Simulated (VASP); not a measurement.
# Ti3In (Pm-3m) in VASP: a series of runs

Ti3In is run at these levels: PBEsol; tasks: single point.

Everything below comes from runs of VASP 6.6.1. Logs are shortened: lines on timing, memory, paths and dates and some standing lists are left out, and cuts for length are marked.

## (1) The cell of the first run

The structure is cubic, space group Pm-3m (No. 221). Conventional cell: a = 4.121 Å, b = 4.121 Å, c = 4.121 Å, α = 90.00°, β = 90.00°, γ = 90.00°. Within 3.8 Å of Ti (site symmetry 4/mmm) lie 8 Ti at 2.91 Å and 4 In at 2.91 Å. In (site symmetry m-3m) has 12 Ti at 2.91 Å within 3.8 Å.

## (2) Single point, PBEsol

Input file INCAR:

```
PREC = Accurate ; ENCUT = 520
EDIFF = 1E-6 ; ISMEAR = -1
SIGMA = 0.1 ; LREAL = F
LASPH = T ; NELM = 80
ALGO = Normal ; ISIF = 2
LWAVE = F ; LCHARG = T
GGA = PS ; LELF = T
LVHAR = T ; NBANDS = 32
```

Input file KPOINTS:

```
regular mesh
0
Gamma
  6 6 6
```

Input file POSCAR:

```
Ti3In
1.0
    4.1213000630      0.0000000000      0.0000000000
    0.0000000000      4.1213000630      0.0000000000
    0.0000000000      0.0000000000      4.1213000630
Ti In
3 1
Direct
    0.0000000000      0.5000000000      0.5000000000
    0.5000000000      0.0000000000      0.5000000000
    0.5000000000      0.5000000000      0.0000000000
    0.0000000000      0.0000000000      0.0000000000
```

Potentials or basis: VASP PAW PBE potentials, release 64 (Ti_sv, In_d).

Started as:

```
$ cat potpaw_PBE.64/Ti_sv/POTCAR potpaw_PBE.64/In_d/POTCAR > POTCAR
$ mpirun -np 1 vasp_std > vasp.out
```

OUTCAR:

```text
PREC = Accurate
   ENCUT = 520
   EDIFF = 1E-6
   ISMEAR = -1
   LREAL = F
   LASPH = T
   NELM = 80
   ISIF = 2
   GGA = PS

 ion  position               nearest neighbor table
   1  0.000  0.500  0.500-   2 2.91   3 2.91   4 2.91   3 2.91   4 2.91   2 2.91   4 2.91   4 2.91
                             2 2.91   3 2.91   3 2.91   2 2.91
   2  0.500  0.000  0.500-   1 2.91   3 2.91   4 2.91   3 2.91   4 2.91   1 2.91   3 2.91   3 2.91
                             1 2.91   4 2.91   4 2.91   1 2.91
   3  0.500  0.500  0.000-   1 2.91   2 2.91   4 2.91   1 2.91   2 2.91   2 2.91   4 2.91   2 2.91
                             1 2.91   4 2.91   1 2.91   4 2.91
   4  0.000  0.000  0.000-   1 2.91   2 2.91   3 2.91   1 2.91   2 2.91   1 2.91   3 2.91   1 2.91
                             2 2.91   3 2.91   2 2.91   3 2.91

  LATTYP: Found a simple cubic cell.
 ALAT       =     4.1213000630

  Lattice vectors:

 A1 = (   4.1213000630,   0.0000000000,   0.0000000000)
 A2 = (   0.0000000000,   4.1213000630,   0.0000000000)
 A3 = (   0.0000000000,   0.0000000000,   4.1213000630)

Analysis of symmetry for initial positions (statically):
=====================================================================
 Subroutine PRICEL returns:
 Original cell was already a primitive cell.

 Routine SETGRP: Setting up the symmetry group for a
 simple cubic supercell.

 Subroutine GETGRP returns: Found 48 space group operations
 (whereof 48 operations were pure point group operations)
 out of a pool of 48 trial point group operations.

The static configuration has the point symmetry O_h .

Analysis of symmetry for dynamics (positions and initial velocities):
=====================================================================
 Subroutine PRICEL returns:
 Original cell was already a primitive cell.

 Routine SETGRP: Setting up the symmetry group for a
 simple cubic supercell.

 Subroutine GETGRP returns: Found 48 space group operations
 (whereof 48 operations were pure point group operations)
 out of a pool of 48 trial point group operations.

The dynamic configuration has the point symmetry O_h .

 Subroutine INISYM returns: Found 48 space group operations
 (whereof 48 operations are pure point group operations),
 and found     1 'primitive' translations

----------------------------------------------------------------------------------------

                                     Primitive cell

  volume of cell :      70.0008

  direct lattice vectors                    reciprocal lattice vectors
     4.121300063  0.000000000  0.000000000     0.242641881  0.000000000  0.000000000
     0.000000000  4.121300063  0.000000000     0.000000000  0.242641881  0.000000000
     0.000000000  0.000000000  4.121300063     0.000000000  0.000000000  0.242641881

  length of vectors
     4.121300063  4.121300063  4.121300063     0.242641881  0.242641881  0.242641881

  position of ions in fractional coordinates (direct lattice)
     0.000000000  0.500000000  0.500000000
     0.500000000  0.000000000  0.500000000
     0.500000000  0.500000000  0.000000000
     0.000000000  0.000000000  0.000000000

  ion indices of the primitive-cell ions
   primitive index   ion index
                 1           1
                 2           2
                 3           3
                 4           4

----------------------------------------------------------------------------------------

 KPOINTS: regular mesh

Automatic generation of k-mesh.
 Grid dimensions read from file:
 generate k-points for:    6    6    6

 Generating k-lattice:

  Cartesian coordinates                     Fractional coordinates (reciprocal lattice)
     0.040440314  0.000000000  0.000000000     0.166666667  0.000000000  0.000000000
     0.000000000  0.040440314  0.000000000     0.000000000  0.166666667  0.000000000
     0.000000000  0.000000000  0.040440314     0.000000000  0.000000000  0.166666667

  Length of vectors
     0.040440314  0.040440314  0.040440314

  Shift w.r.t. Gamma in fractional coordinates (k-lattice)
     0.000000000  0.000000000  0.000000000

 Subroutine IBZKPT returns following result:
 ===========================================

 Found     20 irreducible k-points:

 Following reciprocal coordinates:
            Coordinates               Weight
  0.000000  0.000000  0.000000      1.000000
  0.166667  0.000000  0.000000      6.000000
  0.333333  0.000000  0.000000      6.000000
  0.500000  0.000000  0.000000      3.000000
  0.166667  0.166667  0.000000     12.000000
  0.333333  0.166667  0.000000     24.000000
[... 12 lines left out ...]
  0.500000  0.500000  0.333333      6.000000
  0.500000  0.500000  0.500000      1.000000
   k-points           NKPTS =     20   k-points in BZ     NKDIM =     20   number of bands    NBANDS=     32
   number of dos      NEDOS =    301   number of ions     NIONS =      4
   total plane-waves  NPLWV =  32768
   dimension x,y,z NGX =    32 NGY =   32 NGZ =   32
   dimension x,y,z NGXF=    64 NGYF=   64 NGZF=   64
   ions per type =               3   1
   NGX,Y,Z   is equivalent  to a cutoff of  12.91, 12.91, 12.91 a.u.
   NGXF,Y,Z  is equivalent  to a cutoff of  25.82, 25.82, 25.82 a.u.
 SYSTEM =  unknown system
   PREC   = accura    normal or accurate (medium, high low for compatibility)
   ISTART =      0    job   : 0-new  1-cont  2-samecut
   ICHARG =      2    charge: 1-file 2-atom 10-const
   ISPIN  =      1    spin polarized calculation?
   LNONCOLLINEAR =      F non collinear calculations
   LSORBIT =      F    spin-orbit coupling
   LASPH  =      T    aspherical Exc in radial PAW
   ENCUT  =  520.0 eV  38.22 Ry    6.18 a.u.   7.66  7.66  7.66*2*pi/ulx,y,z
   NELM   =     80;   NELMIN=  2; NELMDL= -5     # of ELM steps
   EDIFF  = 0.1E-05   stopping-criterion for ELM
   LREAL  =      F    real-space projection
   EDIFFG = 0.1E-04   stopping-criterion for IOM
   NSW    =      0    number of steps for IOM
   IBRION =     -1    ionic relax: 0-MD 1-quasi-New 2-CG
   NFREE  =      0    steps in history (QN), initial steepest desc. (CG)
   ISIF   =      2    stress and relaxation
   ISYM   =      2    0-nonsym 1-usesym 2-fastsym
   POTIM  = 0.5000    time-step for ionic-motion
   TEBEG  =    0.0;   TEEND  =   0.0 temperature during run
   PSTRESS=    0.0 pullay stress
   NELECT =      49.0000    total number of electrons
   NUPDOWN=      -1.0000    fix difference up-down
   EMIN   =  10.00;   EMAX   =-10.00  energy-range for DOS
   EFERMI =   0.00;   METHOD = LEGACY
   ISMEAR =    -1;   SIGMA  =   0.10  broadening in eV -4-tet -1-fermi 0-gaus
   EFERMI_NEDOS =   21; number of points for ismear=-14 and -15
   IALGO  =     38    algorithm
   IMIX   =      4    mixing-type and parameters
     AMIX     =   0.40;   BMIX     =  1.00
     AMIX_MAG =   1.60;   BMIX_MAG =  1.00
  volume/ion in A,a.u.               =      17.50       118.10
  Fermi-wavevector in a.u.,A,eV,Ry     =   1.453581  2.746870 28.747726  2.112898
  Thomas-Fermi vector in A             =   2.570831
   LORBIT       =      0    0 simple, 1 ext, 2 COOP (PROOUT), +10 PAW based schemes
   GGA     = PS    functional components
   LHFCALC =     F    Hartree Fock is set to
   AEXX    =    0.0000 exact exchange contribution
   IVDW    =     0    specifies the selected vdW correction
   LEPSILON=     F    determine dielectric tensor
   LRPA    =     F    only Hartree local field effects (RPA)
 non-spin polarized calculation
  energy-cutoff  :      520.00
  volume of cell :       70.00
 maximum number of plane-waves:      1924
 NGX is ok and might be reduce to    32
   NGX = 15   NGY = 15   NGZ = 15

 number of electron      48.9999995 magnetization

 Free energy of the ion-electron system (eV)
  ---------------------------------------------------
  ext. energy  EPLUGINS =         0.00000000
  ---------------------------------------------------
  free energy    TOTEN  =       -28.72890114 eV

  energy without entropy =      -28.56934718  energy(sigma->0) =      -28.64912416

 E-fermi :   9.0922     XC(G=0): -11.8133

 val. band max:        9.0737667557   @ k =   0.5000   0.3333   0.3333
 cond. band min:       9.1269956836   @ k =   0.3333   0.3333   0.0000
 fundamental gap:      0.0532289279
 Fermi energy:         9.0922384632

 k-point     1 :       0.0000    0.0000    0.0000
  band No.  band energies     occupation
      1     -47.4037      2.00000
      2     -47.2827      2.00000
      3     -47.2827      2.00000
      4     -23.9288      2.00000
      5     -23.9288      2.00000
      6     -23.9288      2.00000
[... 24 lines left out ...]
     31      11.9769      0.00000
     32      11.9769      0.00000

 k-point     2 :       0.1667    0.0000    0.0000
  band No.  band energies     occupation
      1     -47.3965      2.00000
      2     -47.2898      2.00000
      3     -47.2826      2.00000
      4     -23.9125      2.00000
      5     -23.9125      2.00000
      6     -23.9063      2.00000
[... 24 lines left out ...]
     31      11.7576      0.00000
     32      11.9521      0.00000

 k-point     3 :       0.3333    0.0000    0.0000
  band No.  band energies     occupation
      1     -47.3780      2.00000
      2     -47.3082      2.00000
      3     -47.2824      2.00000
      4     -23.8724      2.00000
      5     -23.8724      2.00000
      6     -23.8495      2.00000
[... 24 lines left out ...]
     31      11.1508      0.00000
     32      11.4799      0.00000

 k-point     4 :       0.5000    0.0000    0.0000
  band No.  band energies     occupation
      1     -47.3632      2.00000
      2     -47.3230      2.00000
      3     -47.2823      2.00000
      4     -23.8440      2.00000
      5     -23.8440      2.00000
      6     -23.8085      2.00000
[... 514 lines left out ...]
     31      11.2182      0.00000
     32      11.2853      0.00000

 k-point    19 :       0.5000    0.5000    0.3333
  band No.  band energies     occupation
      1     -47.3222      2.00000
      2     -47.3222      2.00000
      3     -47.3222      2.00000
      4     -23.9590      2.00000
      5     -23.9312      2.00000
      6     -23.9312      2.00000
[... 24 lines left out ...]
     31      11.0097      0.00000
     32      11.2822      0.00000

 k-point    20 :       0.5000    0.5000    0.5000
  band No.  band energies     occupation
      1     -47.3221      2.00000
      2     -47.3221      2.00000
      3     -47.3221      2.00000
      4     -23.9636      2.00000
      5     -23.9580      2.00000
      6     -23.9580      2.00000
[... 24 lines left out ...]
     31      10.8656      0.00000
     32      11.2682      0.00000

------------------------ aborting loop because EDIFF is reached ----------------------------------------

  FORCE on cell =-STRESS in cart. coord.  units (eV):
  Direction    XX          YY          ZZ          XY          YZ          ZX
  --------------------------------------------------------------------------------------
  -------------------------------------------------------------------------------------
  Total       -0.3384795     -0.3384795     -0.3384795      0.0000000      0.0000000     -0.0000000
  in kB       -7.7471186     -7.7471186     -7.7471186      0.0000000      0.0000000     -0.0000000
  external PRESSURE =      -7.7471186 kB  Pullay stress =       0.0000000 kB

 VOLUME and BASIS-vectors are now :
 -----------------------------------------------------------------------------
  energy-cutoff  :      520.00
  volume of cell :       70.00
      direct lattice vectors                 reciprocal lattice vectors
     4.121300063  0.000000000  0.000000000     0.242641881  0.000000000  0.000000000
     0.000000000  4.121300063  0.000000000     0.000000000  0.242641881  0.000000000
     0.000000000  0.000000000  4.121300063     0.000000000  0.000000000  0.242641881

 POSITION                                       TOTAL-FORCE (eV/Angst)
 -----------------------------------------------------------------------------------
      0.00000      2.06065      2.06065         0.000000      0.000000      0.000000
      2.06065      0.00000      2.06065         0.000000      0.000000      0.000000
      2.06065      2.06065      0.00000         0.000000      0.000000      0.000000
      0.00000      0.00000      0.00000         0.000000      0.000000      0.000000
 -----------------------------------------------------------------------------------
    total drift:                                0.000000     -0.000000     -0.000000

  FREE ENERGIE OF THE ION-ELECTRON SYSTEM (eV)
  ---------------------------------------------------
  free  energy   TOTEN  =       -28.7289011429 eV

  energy  without entropy=      -28.5693471813  energy(sigma->0) =      -28.64912416
```

It took 30 s on 1 thread of Intel Xeon Platinum 8375C at 2.90GHz (Ice Lake), shared host; peak memory 0.19 GiB.

What came out:

- Free energy: -28.7289 eV
- Pressure: -0.8 GPa
- Band gap on the k mesh: zero (an odd number of electrons rules out a gap without spin polarisation)

Caveat: the PAW data sets were made with another functional, which shifts forces and pressure a little; spin-orbit coupling is left out, which moves the levels of the heavy elements.

[end of part 1 of 2]
